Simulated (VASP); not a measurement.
# Ta2O5 (C2) in VASP: a series of runs, part 2 of 2

VASP 6.6.1. Earlier steps stand in the parts before.

## (3) Single point, r2SCAN (strain +0.015 along x and y, -0.015 along z)

File POSCAR:

```
Ta2O5
1.0
    3.0592724786     -2.6031194617      0.0079339430
    3.0592724786      2.6031194617      0.0079339430
   -2.7817228297      0.0000000000      4.9987958181
Ta O
2 5
Direct
    0.2283136835      0.1530344410      0.2937755656
    0.8469655590      0.7716863165      0.7062244344
    0.6330858335      0.2167974832      0.6478207565
    0.2364297572      0.1138242488      0.9596519125
    0.2768258988      0.7231741012      0.5000000000
    0.8861757512      0.7635702428      0.0403480875
    0.7832025168      0.3669141665      0.3521792435
```

File INCAR.step1:

```
PREC = Accurate
ENCUT = 520
ISMEAR = 0
SIGMA = 0.05
LREAL = False
LASPH = True
NELM = 100
NBANDS = 35
GGA = PE
ALGO = Normal
EDIFF = 1E-4
LWAVE = True
LCHARG = False
```

File INCAR.step2:

```
PREC = Accurate
ENCUT = 520
EDIFF = 1E-7
ISMEAR = 0
SIGMA = 0.05
LREAL = False
LASPH = True
NELM = 100
ALGO = Normal
ISIF = 2
LWAVE = False
LCHARG = False
METAGGA = R2SCAN
LMIXTAU = True
NBANDS = 35
ISTART = 1
```

File KPOINTS:

```
Automatic mesh
0
Gamma
  6 6 6
```

Potentials or basis: VASP PAW PBE potentials, release 64 (Ta_pv, O).

On the command line:

```
$ cat potpaw_PBE.64/Ta_pv/POTCAR potpaw_PBE.64/O/POTCAR > POTCAR
$ cp INCAR.step1 INCAR
$ mpirun -np 1 vasp_std > vasp.out
$ cp INCAR.step2 INCAR
$ mpirun -np 1 vasp_std > vasp.out
```

It took 13 min on 1 thread of Intel Xeon Platinum 8259CL at 2.50GHz (Skylake/Cascade Lake), shared host; peak memory 0.31 GiB.

Results (log left out):

* Free energy: -145.6665 eV
* Pressure: 0.2 GPa
* Largest force: 1.080 eV/Å
* Band gap on the k mesh: 2.82 eV (least direct gap 3.29 eV)

Forces on the atoms (eV/Å):
```
Ta  -0.147  0.483  0.954
Ta   0.147  0.483 -0.954
O   -0.294 -0.331  0.042
O   -0.004  0.013 -0.251
O    0.000 -0.332  0.000
O    0.004  0.013  0.251
O    0.294 -0.331 -0.042
```

Stress tensor (GPa, compression positive):
```
-2.47  0.00 -0.64
 0.00 -3.58  0.00
-0.64  0.00  6.54
```

Levels at points of the mesh, in eV from the valence-band top:
```tsv
k point	band 23	band 24	band 25	band 26	band 27	band 28	band 29	band 30
(0.00, 0.00, 0.00)	-1.82	-1.59	-1.11	0.00	3.87	4.12	4.56	4.72
(0.50, 0.00, 0.00)	-1.77	-0.94	-0.79	-0.68	2.82	4.11	4.50	5.06
(0.50, 0.50, 0.00)	-1.43	-1.23	-0.59	-0.24	3.32	3.33	4.21	5.25
(0.00, 0.00, 0.50)	-1.84	-1.25	-0.94	-0.86	4.35	4.38	4.59	4.94
(0.50, 0.00, 0.50)	-1.67	-1.41	-1.08	-0.63	3.63	4.12	4.48	5.11
(0.50, 0.50, 0.50)	-1.85	-1.27	-0.48	-0.40	3.31	3.64	3.91	4.72
```

Caveat: the cell differs from its parent crystal (strain +0.015 along x and y, -0.015 along z); the PAW data sets were made with another functional, which shifts forces and pressure a little; spin-orbit coupling is left out, which moves the levels of the heavy elements.

## (4) Single point, r2SCAN (strain +0.000 along x and y, +0.015 along z)

POSCAR: that of step 3 with these lines changed.

```diff
@@ -2,5 +2,5 @@
 1.0
-    3.0592724786     -2.6031194617      0.0079339430
-    3.0592724786      2.6031194617      0.0079339430
-   -2.7817228297      0.0000000000      4.9987958181
+    3.0140615553     -2.5646497160      0.0081755860
+    3.0140615553      2.5646497160      0.0081755860
+   -2.7406136253      0.0000000000      5.1510434065
 Ta O
```

File INCAR.step1:

```
ALGO     = Normal         # electronic algorithm
EDIFF    = 1E-4           # SCF threshold, eV
ENCUT    = 520            # plane-wave cutoff, eV
GGA      = PE             # functional
ISMEAR   = 0              # smearing method
LASPH    = True           # aspherical terms in the spheres
LCHARG   = False          # write CHGCAR
LREAL    = False          # projectors in reciprocal space
LWAVE    = True           # write WAVECAR
NBANDS   = 35             # bands
NELM     = 60             # most SCF steps
PREC     = Accurate       # precision mode
SIGMA    = 0.05           # smearing width, eV
```

File INCAR.step2:

```
ALGO     = Normal         # electronic algorithm
EDIFF    = 1E-6           # SCF threshold, eV
ENCUT    = 520            # plane-wave cutoff, eV
ISIF     = 2              # what is computed and relaxed
ISMEAR   = 0              # smearing method
ISTART   = 1            
LASPH    = True           # aspherical terms in the spheres
LCHARG   = False          # write CHGCAR
LMIXTAU  = True         
LREAL    = False          # projectors in reciprocal space
LWAVE    = False          # write WAVECAR
METAGGA  = R2SCAN         # meta-GGA
NBANDS   = 35             # bands
NELM     = 60             # most SCF steps
PREC     = Accurate       # precision mode
SIGMA    = 0.05           # smearing width, eV
```

File KPOINTS:

```
k-points
0
Gamma
  6 6 6
```

Potentials or basis: VASP PAW PBE potentials, release 64 (Ta_pv, O).

On the command line:

```
$ cat potpaw_PBE.64/Ta_pv/POTCAR potpaw_PBE.64/O/POTCAR > POTCAR
$ cp INCAR.step1 INCAR
$ mpirun -np 1 vasp_std > vasp.out
$ cp INCAR.step2 INCAR
$ mpirun -np 1 vasp_std > vasp.out
```

OUTCAR:

```text
EDIFF = 1E-6
   ENCUT = 520
   ISIF = 2
   ISMEAR = 0
   ISTART = 1
   LASPH = True
   LREAL = False
   METAGGA = R2SCAN
   NELM = 60
   PREC = Accurate

 ion  position               nearest neighbor table
   1  0.228  0.153  0.294-   4 1.91   7 1.92   6 2.00   3 2.07   5 2.15   7 2.35   5 2.36   2 3.11
                             2 3.36   2 3.36   2 3.36
   2  0.847  0.772  0.706-   6 1.91   3 1.92   4 2.00   7 2.07   5 2.15   3 2.35   5 2.36   1 3.11
                             1 3.36   1 3.36   1 3.36
   3  0.633  0.217  0.648-   2 1.92   1 2.07   2 2.35
[... 1129 lines left out ...]
  Total       -0.8646285     -0.4450483     -3.2501739      0.0000000      0.0000000     -0.0923852
  in kB      -17.3703457     -8.9409980    -65.2958371      0.0000000      0.0000000     -1.8560141
  external PRESSURE =     -30.5357269 kB  Pullay stress =       0.0000000 kB

 VOLUME and BASIS-vectors are now :
 -----------------------------------------------------------------------------
  energy-cutoff  :      520.00
  volume of cell :       79.75
      direct lattice vectors                 reciprocal lattice vectors
     3.014061555 -2.564649716  0.008175586     0.165650051 -0.194958398  0.088134141
     3.014061555  2.564649716  0.008175586     0.165650051  0.194958398  0.088134141
    -2.740613625  0.000000000  5.151043407    -0.000525830  0.000000000  0.193855657

 POSITION                                       TOTAL-FORCE (eV/Angst)
 -----------------------------------------------------------------------------------
      0.34428     -0.19306      1.51637         0.030413     -0.129110     -0.440976
      2.94323     -0.19306      3.65103        -0.030413     -0.129110      0.440976
      0.78617     -1.06763      3.34390         0.098838      0.101987     -0.140141
     -1.57435     -0.31444      4.94607        -0.126099      0.000767      0.107654
      1.64375      1.14473      2.58370         0.000000      0.052712      0.000000
      4.86186     -0.31444      0.22132         0.126099      0.000767     -0.107654
      2.50134     -1.06763      1.82349        -0.098838      0.101987      0.140141
 -----------------------------------------------------------------------------------
    total drift:                               -0.000000     -0.002098      0.000000

  FREE ENERGIE OF THE ION-ELECTRON SYSTEM (eV)
  ---------------------------------------------------
  free  energy   TOTEN  =      -145.6983747663 eV

  energy  without entropy=     -145.6983747663  energy(sigma->0) =     -145.69837477
```

OUTCAR.step1:

```text
EDIFF = 1E-4
   ENCUT = 520
   GGA = PE
   ISMEAR = 0
[... 1158 lines left out ...]
     -1.57435     -0.31444      4.94607         0.166190     -0.019715      0.002605
      1.64375      1.14473      2.58370         0.000000      0.168537      0.000000
      4.86186     -0.31444      0.22132        -0.166190     -0.019715     -0.002605
      2.50134     -1.06763      1.82349        -0.190258      0.239838      0.018674
 -----------------------------------------------------------------------------------
    total drift:                               -0.000000      0.001106      0.000000

  FREE ENERGIE OF THE ION-ELECTRON SYSTEM (eV)
  ---------------------------------------------------
  free  energy   TOTEN  =       -65.4533874456 eV

  energy  without entropy=      -65.4533874456  energy(sigma->0) =      -65.45338745
```

Run time: 12 min. Hardware: 1 thread of Intel Xeon Platinum 8259CL at 2.50GHz (Skylake/Cascade Lake), shared host; peak memory 0.31 GiB.

Results:

- Free energy: -145.6984 eV
- Pressure: -3.1 GPa
- Largest force: 0.460 eV/Å
- Band gap on the k mesh: 2.79 eV (least direct gap 3.23 eV)

Forces on the atoms (eV/Å):
```
Ta   0.030 -0.129 -0.441
Ta  -0.030 -0.129  0.441
O    0.099  0.102 -0.140
O   -0.126  0.001  0.108
O    0.000  0.053  0.000
O    0.126  0.001 -0.108
O   -0.099  0.102  0.140
```

Levels at points of the mesh, in eV from the valence-band top:
```
           k point  band 22  band 23  band 24  band 25  band 26  band 27  band 28  band 29  band 30  band 31
(0.00, 0.00, 0.00)    -2.00    -1.69    -1.40    -1.00    -0.03     3.87     4.18     4.51     4.92     5.36
(0.50, 0.00, 0.00)    -2.01    -1.49    -0.99    -0.70    -0.58     2.79     4.13     4.49     5.01     5.78
(0.50, 0.50, 0.00)    -1.99    -1.43    -0.95    -0.31    -0.13     3.23     3.38     4.28     5.06     5.44
(0.00, 0.00, 0.50)    -2.02    -1.91    -1.07    -0.87    -0.65     4.33     4.43     4.46     5.07     5.50
(0.50, 0.00, 0.50)    -1.78    -1.61    -1.22    -1.05    -0.49     3.62     4.07     4.55     5.06     5.44
(0.50, 0.50, 0.50)    -1.86    -1.78    -0.85    -0.62     0.00     3.23     3.69     3.91     4.70     5.49
```

Caveat: the cell differs from its parent crystal (strain +0.000 along x and y, +0.015 along z); the cell stands under tension; the PAW data sets were made with another functional, which shifts forces and pressure a little; spin-orbit coupling is left out, which moves the levels of the heavy elements.

## (5) Summary

```csv
cell,gap on the mesh (eV),pressure (GPa),largest force (eV/Å)
"a = 4.017, b = 4.017, c = 5.654 Å, angles 111.9, 111.9, 80.8°, 7 atoms",2.83,5.8,1.76
"a = 4.017, b = 4.017, c = 5.721 Å, angles 111.6, 111.6, 80.8°, 7 atoms",2.82,0.2,1.08
"a = 3.958, b = 3.958, c = 5.835 Å, angles 110.8, 110.8, 80.8°, 7 atoms",2.79,-3.1,0.46
```

Alike in all rows: task single point; level r2SCAN; potentials or basis VASP PAW PBE potentials, release 64 (Ta_pv, O); no spin polarisation; k mesh 6 × 6 × 6; cutoff (eV) 520; smearing gaussian 0.05 eV.

Caveats: the PAW data sets were made with another functional, which shifts forces and pressure a little; spin-orbit coupling is left out, which moves the levels of the heavy elements; the cell stands under pressure (at least some runs); the cell stands under tension (at least some runs).

Absolute energies hang on the potentials; compare differences alone.
